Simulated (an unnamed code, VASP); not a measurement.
**SiC (Moissanite) in two plane-wave programs**

Aim: how closely do two programs agree when they are given the same cell, functional and k mesh? The cell comes out of the VASP series on this material, whose earlier steps may have relaxed, scaled or displaced it; both programs get it as it stands.

Program: the unnamed code. Level of theory: plane waves, with VASP 6.6.1 beside it; relaxation of cell and atoms at LDA and zone-centre phonons at PBE. Results are calculated unless marked as measured.

**1. The structure**

It takes space group P6_3mc (No. 186, hexagonal). Conventional cell: a = 3.058 Å, b = 3.058 Å, c = 5.019 Å, α = 90.00°, β = 90.00°, γ = 120.00°. Si has 4 C at 1.87 to 1.89 Å nearest. Nearest to C lie 4 Si at 1.87 to 1.89 Å. Farther neighbours are not listed.

**2. The unnamed code: relaxation of cell and atoms, LDA**

The unnamed code runs on its default PAW (the set named soft_2) files.

The relaxed volume is the usual yardstick between codes: its relative difference is about their pressure difference at one cell divided by the bulk modulus.

input.yaml reads:

```yaml
crystal:
  lattice:
    - [3.0580883953, 0.0, 0.0]
    - [-1.5290441976, 2.6483822373, 0.0]
    - [0.0, 0.0, 5.0190806236]
  atoms:
    - { symbol: Si, position: [0.6666666667, 0.3333333333, 0.5046005286] }
    - { symbol: Si, position: [0.3333333333, 0.6666666667, 0.0046005286] }
    - { symbol: C, position: [0.6666666667, 0.3333333333, 0.8803994714] }
    - { symbol: C, position: [0.3333333333, 0.6666666667, 0.3803994714] }
hamiltonian:
  xc: lda
  pseudopotentials: { kind: paw }
kpoints:
  mp_grid: { grid: [12, 12, 6] }
scf:
  occupations: { method: gaussian, width: 0.03 }
relax:
  f_tol: 0.01
  max_steps: 60
  cell: { stress_tol: 0.05 }
output:
  forces: true
  stress: true
  write_density: true
  write_potential: true
  elf: true
  volumetric_format: npy
```

The run is started by

```console
> dft run input.yaml --threads 4 --pin off --max-ram 9216MiB --backend cpu --events-out ev --progress --plain --runs-dir out
```

Numbers of over 12 decimals in the logs are rounded to 6 here.

The program printed:

```text
Engine: dft, aarch64-unknown-linux-gnu
Pseudopotentials: kind: paw
Pseudopotential: Si, paw, valence charge 4, recommended cutoff 420 eV (normal), Si.paw
Pseudopotential: C, paw, valence charge 4, recommended cutoff 420 eV (normal), C.paw
Functional definition: SPW92
  exchange = slater_x
  correlation = pw_c
Crystal: 4 atoms, lattice volume = 40.649 Å³
Basis set: ecut = 420 eV, 785 PW (Γ)
Bands: 12, of which v1, the nominal top of the filled ones, is band 8 counted from 1 (7 counted from 0)
Symmetry: 12 space group operations
Space group: P63mc (ITA 186), of the structure as read, at distance tolerance 3.4e-5 Å
k-points: 76 of 864 (time reversal used)
Non-local potential: Si, projectors of the file, l = 0: 2, l = 1: 2, l = 2: 2
Non-local potential: C, projectors of the file, l = 0: 2, l = 1: 2, l = 2: 1
PAW form: soft (Blöchl's): semilocal exchange-correlation on the pseudo side does not see the compensation charge
PAW frozen core: Si, regenerated for the run's functional, and the local potential with it (the file was generated under x = pbe(κ = 0.804, μ = 0.219515), c = pbe(β = 0.066725))
PAW frozen core: C, regenerated for the run's functional, and the local potential with it (the file was generated under x = pbe(κ = 0.804, μ = 0.219515), c = pbe(β = 0.066725))
PAW one-centre angular grid: Si, 110 points (default); XC on 64 Gauss nodes
PAW one-centre angular grid: C, 110 points (default); XC on 64 Gauss nodes
Initial density: superposition of atomic densities (neutral atoms: chi_scale 0, normalization atom), corrected by the library's trained network
Initial wavefunctions: pseudopotential atomic-orbital guess
Functional: x = slater, c = lda
SCF iter   1: F=—  HF=-1704.400067 eV  |F-HF|=—  |Δ(HF+E_count)|=         —  Δρ=7.75e-3  dr2=2.54e-2  ethr=1.77e-3  ⟨swp⟩=5.4  Hψ=6092  notcnv=0
preconditioner: auto → none  [insulator: Δε(μ)=2.051 eV  Ē_g=11.888 eV  σ=0.030 eV  W_gap=1.00  n_scr=2 (ndim 8)  ℏωp=23.3 eV  f_vac=0.000  D(μ)=0.00/eV (n_scr^D=0)  ε∞_Penn≈4.8]
SCF iter   2: F=—  HF=-1704.393077 eV  |F-HF|=—  |Δ(HF+E_count)|=   6.99e-3  Δρ=3.46e-3  dr2=2.22e-3  ethr=1.59e-4  ⟨swp⟩=2.9  Hψ=2351  notcnv=0
SCF iter   3: F=—  HF=-1704.392482 eV  |F-HF|=—  |Δ(HF+E_count)|=   5.95e-4  Δρ=1.43e-3  dr2=3.43e-4  ethr=1.39e-5  ⟨swp⟩=2.7  Hψ=1485  notcnv=0
SCF iter   4: F=—  HF=-1704.392398 eV  |F-HF|=—  |Δ(HF+E_count)|=   8.38e-5  Δρ=3.42e-4  dr2=2.04e-5  ethr=2.15e-6  ⟨swp⟩=1.0  Hψ=912  notcnv=0
SCF iter   5: F=—  HF=-1704.392393 eV  |F-HF|=—  |Δ(HF+E_count)|=   5.54e-6  Δρ=3.29e-5  dr2=1.97e-7  ethr=1.27e-7  ⟨swp⟩=2.0  Hψ=1433  notcnv=0
SCF iter   6: F=-1704.392393 eV  HF=-1704.392393 eV  |F-HF|=2.17e-10  |Δ(HF+E_count)|=   2.42e-8  Δρ=3.25e-6  dr2=1.62e-9  ethr=6.25e-10  ⟨swp⟩=7.6  Hψ=4934  notcnv=0
SCF 1 converged in 6 iterations: F = -1704.392393 eV  dr2 = 1.62e-9
  greatest PAW one-centre occupation: 0.640 electrons in one spin orbital (limit 2), on the C atom at site 3 (counted from 0), in its partial waves of l = 0
relax step   1: F+E_penalty+E_count = -1704.39239270 eV  Δ(F+E_penalty+E_count) = +0.000e0 eV  max|allowed force component| = 6.165e-4 eV/Å  Δτ_max = 0.0000 Å  P = -0.405 GPa  Ω = 40.649 Å³  (6 SCF iters, dr2 threshold 1.00e-7 eV, accepted)
[...]
relax step   2: F+E_penalty+E_count = -1704.39255627 eV  Δ(F+E_penalty+E_count) = -1.636e-4 eV  max|allowed force component| = 5.864e-5 eV/Å  Δτ_max = 0.0000 Å  P = -0.190 GPa  Ω = 40.612 Å³  energy of the carried Pulay correction = +9.373e-5 eV  (3 SCF iters, dr2 threshold 4.00e-7 eV, accepted)
[...]
relax step   3: F+E_penalty+E_count = -1704.39265844 eV  Δ(F+E_penalty+E_count) = -1.022e-4 eV  max|allowed force component| = 5.793e-5 eV/Å  Δτ_max = 0.0000 Å  P = +0.003 GPa  Ω = 40.579 Å³  energy of the carried Pulay correction = +1.767e-4 eV  (4 SCF iters, dr2 threshold 9.21e-8 eV, accepted)
[...]
relax step   4: F+E_penalty+E_count = -1704.39253274 eV  Δ(F+E_penalty+E_count) = +1.257e-4 eV  max|allowed force component| = 5.884e-5 eV/Å  Δτ_max = 0.0000 Å  P = -0.003 GPa  Ω = 40.579 Å³  stress off target by 1.45e-2 GPa  SCF on the basis re-selected at this cell (its energy is not comparable with the rows above)  (4 SCF iters)
basis re-selected at this cell: Δ(F+E_penalty+E_count) = +1.257e-4 eV, ΔP = -0.006 GPa vs the last step (what re-selecting the basis moved, of the pressure what is left beyond the Pulay correction that the steps carried, after the strain that the cell walked since its last selection, with what the two solves' SCF thresholds leave and, on support functions, any second-order correction that the steps lacked; it is no m [...]
SCF converged after 4 iterations
Free energy (F): -1704.392533 eV
Harris-Foulkes:  -1704.392533 eV  (|F-HF|=2.27e-13)
Internal energy: -1704.392533 eV  (E = F + TS)
E sigma→0 (E₀):  -1704.392533 eV
Fermi energy:    10.704331 eV
--- Per-component energies (eV) ---
  E_band       = 57.305665
  E_kinetic    = 273.697116
  E_local      = -211.945251  (includes V_loc(G=0)·N_el)
  E_nonlocal   = 108.324467
  E_hartree    = 64.079619
  E_xc         = -210.216475
  E_vxc        = -219.762027  (∫ρ·V_xc dr)
  E_paw        = -1156.144819  (= ΣΔE_a)
  E_vpaw       = -21.167919  (= ΣTr[D̂ρ^β])
  E_aug_tail   = 0.000030  (compensation charges beyond the density's cutoff)
  E_ewald      = -572.481547
  E_core_change = 0.294326  (= ΣΔE_core)
  E_smearing   = -0.000000  (= −TS)
  E_closure    = 0.000000  (closes the sum)
  Σ components = -1704.392533   (vs F -1704.392533, Δ=0.00e0)
--- Forces (eV/Å), atoms counted from 1 ---
  atom   1  Si    -0.00000000    -0.00000000    -0.00006120
  atom   2  Si     0.00000000     0.00000000    -0.00006120
  atom   3  C     -0.00000000    -0.00000000     0.00005648
  atom   4  C      0.00000000     0.00000000     0.00005648
  max |Σ_I F_I| component: 9.46e-6 eV/Å
--- Stress (GPa, compression-positive) ---
        0.002860      -0.000000      -0.000000
       -0.000000       0.002860      -0.000000
       -0.000000      -0.000000      -0.014451
  P = ⅓ Tr σ = -0.0029 GPa (-0.029 kbar)
--- Band table (eV; the first three rows and the last of 76) ---
  k-point 0: bands = [... 4 lower, 8.3142, 9.5252, 9.6390, 9.6390, 14.5563, 16.0438, 16.3153, 16.3153]
  k-point 1: bands = [... 4 lower, 8.3906, 8.7957, 9.5357, 9.5357, 14.6803, 16.3591, 16.3591, 16.5598]
  k-point 2: bands = [... 4 lower, 8.6073, 8.6073, 9.2656, 9.2656, 15.0462, 16.3725, 16.5601, 16.5601]
  k-point 75: bands = [... 4 lower, 3.8755, 3.8755, 7.8893, 7.8893, 14.7504, 14.7504, 15.5827, 15.5827]
--- Relaxed structure (3 steps of the walk, 3 accepted, 1 SCFs on fresh bases) ---
  F+E_penalty+E_count = -1704.39253274 eV   max|allowed force component| = 5.884e-5 eV/Å   (the final SCF, on the basis selected at the relaxed cell)
  cell:  # Å, volume = 40.5785 Å³
    - [3.056343, -2.8851028847786232e-11, -4.365600894801651e-19]
    - [-1.528172, 2.646871, 2.042982124581219e-19]
    - [-7.165032539723988e-19, 0, 5.016044]
  atoms:
    - { symbol: Si, position: [0.666667, 0.333333, 0.504597] }
    - { symbol: Si, position: [0.333333, 0.666667, 0.00459731] }
    - { symbol: C, position: [0.666667, 0.333333, 0.880403] }
    - { symbol: C, position: [0.333333, 0.666667, 0.380403] }
```

Run time: 4.5 s. Hardware: 4 threads of Arm Neoverse V1, shared host; peak memory 0.37 GiB.

**3. VASP: relaxation of cell and atoms, LDA**

The same cell, functional (in two slightly different forms), mesh and smearing now go to VASP, with its own data sets and cutoff.

Lines of VASP's logs that name or quote its potential files are left out.

INCAR reads:

```
SYSTEM = SiC
PREC = Accurate
ENCUT = 520
EDIFF = 1E-07
NELM = 100
ISMEAR = 0
SIGMA = 0.03
LREAL = .FALSE.
ALGO = Normal
GGA = CA
NBANDS = 14
LORBIT = 11
LWAVE = .FALSE.
LCHARG = .FALSE.
KPAR = 8
IBRION = 2
NSW = 50
ISIF = 3
EDIFFG = -0.002
```

POSCAR reads:

```
SiC
1.0
    3.0580883953      0.0000000000      0.0000000000
   -1.5290441976      2.6483822373      0.0000000000
    0.0000000000      0.0000000000      5.0190806236
Si C
2 2
Direct
    0.6666666667      0.3333333333      0.5046005286
    0.3333333333      0.6666666667      0.0046005286
    0.6666666667      0.3333333333      0.8803994714
    0.3333333333      0.6666666667      0.3803994714
```

KPOINTS reads:

```
Automatic mesh
0
Gamma
12 12 6
0 0 0
```

The projector-augmented-wave data sets are Si and C (LDA family, release 64).

The run is started by

```console
> mpirun -np 8 vasp_std
```

The program printed:

```text
[banner, memory and clock lines left out]
running    8 mpi-ranks, on    1 nodes
 distrk:  each k-point on    1 cores,    8 groups
 distr:  one band on    1 cores,    1 groups

 POSCAR found type information on POSCAR SiC
 POSCAR found :  2 types and       4 ions
|                                                                             |
|           W    W    AA    RRRRR   N    N  II  N    N   GGGG   !!!           |
|           W    W   A  A   R    R  NN   N  II  NN   N  G    G  !!!           |
|           W    W  A    A  R    R  N N  N  II  N N  N  G       !!!           |
|           W WW W  AAAAAA  RRRRR   N  N N  II  N  N N  G  GGG   !            |
|           WW  WW  A    A  R   R   N   NN  II  N   NN  G    G                |
|           W    W  A    A  R    R  N    N  II  N    N   GGGG   !!!           |
|                                                                             |
|     For optimal performance we recommend to set                             |
|       NCORE = 2 up to number-of-cores-per-socket                            |
|     NCORE specifies how many cores store one orbital (NPAR=cpu/NCORE).      |
|     This setting can greatly improve the performance of VASP for DFT.       |
|     The default, NCORE=1 might be grossly inefficient on modern             |
|     multi-core architectures or massively parallel machines. Do your        |
|     Unfortunately you need to use the default for GW and RPA                |
|     calculations (for HF NCORE is supported but not extensively tested      |
|     yet).                                                                   |
|                                                                             |

 LDA part: xc-table for (Slater(with rela. corr.)+CA(PZ))
 , standard interpolation
 POSCAR, INCAR and KPOINTS ok, starting setup
 FFT: planning ... GRIDC
 FFT: planning ... GRID_SOFT
 FFT: planning ... GRID
 WAVECAR not read
 entering main loop
       N       E                     dE             d eps       ncg     rms          rms(c)
DAV:   1     0.254339387584E+02    0.25434E+02   -0.74121E+03  2128   0.103E+03
DAV:   2    -0.347174767178E+02   -0.60151E+02   -0.54984E+02  2924   0.170E+02
DAV:   3    -0.374444218437E+02   -0.27269E+01   -0.27131E+01  2932   0.346E+01
DAV:   4    -0.374712589462E+02   -0.26837E-01   -0.26830E-01  2440   0.419E+00
DAV:   5    -0.374716077096E+02   -0.34876E-03   -0.34873E-03  2920   0.448E-01    0.131E+01
DAV:   6    -0.334429179518E+02    0.40287E+01   -0.94645E+00  2758   0.188E+01    0.608E+00
DAV:   7    -0.333202588766E+02    0.12266E+00   -0.11873E+00  2938   0.674E+00    0.247E+00
DAV:   8    -0.332814769544E+02    0.38782E-01   -0.66993E-02  2542   0.166E+00    0.725E-01
DAV:   9    -0.332759914956E+02    0.54855E-02   -0.91469E-03  2560   0.669E-01    0.119E-01
DAV:  10    -0.332760424402E+02   -0.50945E-04   -0.51785E-04  2698   0.160E-01    0.627E-02
DAV:  11    -0.332760460018E+02   -0.35616E-05   -0.15865E-05  2716   0.334E-02    0.188E-02
DAV:  12    -0.332760448486E+02    0.11532E-05   -0.29561E-06  2686   0.108E-02    0.655E-03
DAV:  13    -0.332760445112E+02    0.33743E-06   -0.12960E-06  2812   0.672E-03    0.140E-03
DAV:  14    -0.332760445286E+02   -0.17458E-07   -0.53596E-08  1460   0.188E-03
   1 F= -.33276045E+02 E0= -.33276045E+02  d E =-.332760E+02
 curvature:   0.00 expect dE= 0.000E+00 dE for cont linesearch  0.000E+00
 trial: gam= 0.00000 g(F)=  0.364E-08 g(S)=  0.244E-06 ort = 0.000E+00 (trialstep = 0.100E+01)
 search vector abs. value=  0.248E-06
 reached required accuracy - stopping structural energy minimisation
```

Hardware: 8 MPI ranks of AMD EPYC 7R43 (Zen 3), shared host.

From OUTCAR (step 3):

```text
ion  position               nearest neighbor table
   1  0.667  0.333  0.505-   4 1.87   4 1.87   4 1.87   3 1.89   2 3.07   2 3.07   2 3.07   2 3.07
                             2 3.07   2 3.07
   2  0.333  0.667  0.005-   3 1.87   3 1.87   3 1.87   4 1.89   1 3.07   1 3.07   1 3.07   1 3.07
                             1 3.07   1 3.07
   3  0.667  0.333  0.880-   2 1.87   2 1.87   2 1.87   1 1.89
   4  0.333  0.667  0.380-   1 1.87   1 1.87   1 1.87   2 1.89

  LATTYP: Found a hexagonal cell.
 ALAT       =     3.0580883953
 C/A-ratio  =     1.6412477256

 Subroutine GETGRP returns: Found 12 space group operations
 (whereof  6 operations were pure point group operations)

The static configuration has the point symmetry C_3v.
 The point group associated with its full space group is C_6v.

 Found     76 irreducible k-points:

   k-points           NKPTS =     76   k-points in BZ     NKDIM =     76   number of bands    NBANDS=     14

   dimension x,y,z NGX =    24 NGY =   24 NGZ =   40
   dimension x,y,z NGXF=    48 NGYF=   48 NGZF=   80

   ENCUT  =  520.0 eV  38.22 Ry    6.18 a.u.   5.69  5.69  9.33*2*pi/ulx,y,z

   NELECT =      16.0000    total number of electrons

 k-points in reciprocal lattice and weights: Automatic mesh
   0.00000000  0.00000000  0.00000000       0.001
   0.08333333  0.00000000  0.00000000       0.007
   0.16666667  0.00000000  0.00000000       0.007
   0.25000000  0.00000000  0.00000000       0.007
   0.33333333  0.00000000  0.00000000       0.007
   0.41666667  0.00000000  0.00000000       0.007
   0.50000000  0.00000000  0.00000000       0.003
   0.08333333  0.08333333  0.00000000       0.007
   0.16666667  0.08333333  0.00000000       0.014
[...]
0.33333333  0.25000000  0.50000000       0.014
   0.33333333  0.33333333  0.50000000       0.002

 average (electrostatic) potential at core
       1 -81.6867       2 -81.6867       3 -48.7575       4 -48.7575

 E-fermi :   8.6106

 k-point     1 :       0.0000    0.0000    0.0000
  band No.  band energies     occupation
    ...
      4       7.0900      2.00000
      5       7.0900      2.00000
      6       8.2987      2.00000
      7       8.4140      2.00000
      8       8.4140      2.00000
      9      13.3249      0.00000
     10      14.8170      0.00000
     11      15.0712      0.00000
     12      15.0712      0.00000
     13      16.2162      0.00000
    ...

 k-point     2 :       0.0833    0.0000    0.0000
  band No.  band energies     occupation
    ...
      4       6.4031      2.00000
      5       6.8741      2.00000
      6       7.9625      2.00000
      7       8.2212      2.00000
      8       8.3487      2.00000
      9      13.7091      0.00000
     10      14.6643      0.00000
     11      15.2060      0.00000
     12      15.3250      0.00000
     13      16.4055      0.00000
    ...

 k-point     3 :       0.1667    0.0000    0.0000
  band No.  band energies     occupation
    ...
      4       4.8994      2.00000
      5       6.3879      2.00000
      6       6.8625      2.00000
      7       7.9360      2.00000
      8       8.1283      2.00000
      9      13.2776      0.00000
     10      15.2409      0.00000
     11      15.5564      0.00000
     12      15.8018      0.00000
     13      15.8662      0.00000
    ...

  Total        0.0025963      0.0025963      0.0026017      0.0000000      0.0000000      0.0000000
  in kB        0.1023322      0.1023322      0.1025447      0.0000000      0.0000000      0.0000000
  external PRESSURE =       0.1024031 kB  Pullay stress =       0.0000000 kB

  energy-cutoff  :      520.00
  volume of cell :       40.65
      direct lattice vectors                 reciprocal lattice vectors
     3.058088395  0.000000000  0.000000000     0.327001666  0.188794500  0.000000000
    -1.529044198  2.648382237  0.000000000     0.000000000  0.377589000  0.000000000
     0.000000000  0.000000000  5.019080624     0.000000000  0.000000000  0.199239677

 POSITION                                       TOTAL-FORCE (eV/Angst)
 -----------------------------------------------------------------------------------
      1.52904      0.88279      2.53263        -0.000000      0.000000     -0.000137
     -0.00000      1.76559      0.02309         0.000000     -0.000000     -0.000137
      1.52904      0.88279      4.41880        -0.000000     -0.000000      0.000137
     -0.00000      1.76559      1.90926         0.000000      0.000000      0.000137
 -----------------------------------------------------------------------------------
    total drift:                               -0.000000      0.000000     -0.000111

  FREE ENERGIE OF THE ION-ELECTRON SYSTEM (eV)
  ---------------------------------------------------
  free  energy   TOTEN  =       -33.2760445286 eV

  energy  without entropy=      -33.2760445286  energy(sigma->0) =      -33.27604453

 reached required accuracy - stopping structural energy minimisation

 total charge
# of ion       s       p       d       tot
------------------------------------------
    1        0.716   0.991   0.000   1.707
    2        0.716   0.991   0.000   1.707
    3        0.831   1.729   0.000   2.559
    4        0.831   1.729   0.000   2.559
--------------------------------------------------
tot          3.092   5.441   0.000   8.533

[... 3 further parts left out ...]
```

**4. Differences**

Known differences besides the PAW data sets themselves: the two LDA forms differ slightly; both relaxations stop at a tolerance, which leaves soft axes loose, and VASP keeps its plane-wave basis; the cutoff is 420 eV in the unnamed code and 520 eV in VASP; the unnamed code makes its cores anew for this functional, VASP keeps those of its LDA data sets; the unnamed code adds a Pulay correction to the stress that steers its cell, VASP none. Total energies have different zeros and are not compared.

Both answers:

| quantity | unnamed code | VASP | difference |
| --- | --- | --- | --- |
| volume (Å³) | 40.58 | 40.65 | -0.17 % |
| edge a after relaxation, in the typed setting (Å) | 3.056 | 3.058 | -0.06 % |
| edge c after relaxation, in the typed setting (Å) | 5.016 | 5.019 | -0.06 % |

The walks stopped with 0.00 GPa left in the unnamed code and 0.01 GPa in VASP; each walk ends within a tolerance, so the volume difference is uncertain by about these residues over the bulk modulus, most in soft cells.

(Continued in part 2 of 2.)

[Lines on the potential files, build, host, timing and source positions are cut from VASP's logs without a mark.]

[Logs are printed without paths, hosts, clocks, repeated set-up lines and the standing remarks that a program may print on its own settings, such as how far it seeks lower states.]

[Hosts, paths, dates, database ids (printed as entryN), source tags and the programs' standing remarks are cut or masked in the printed files.]
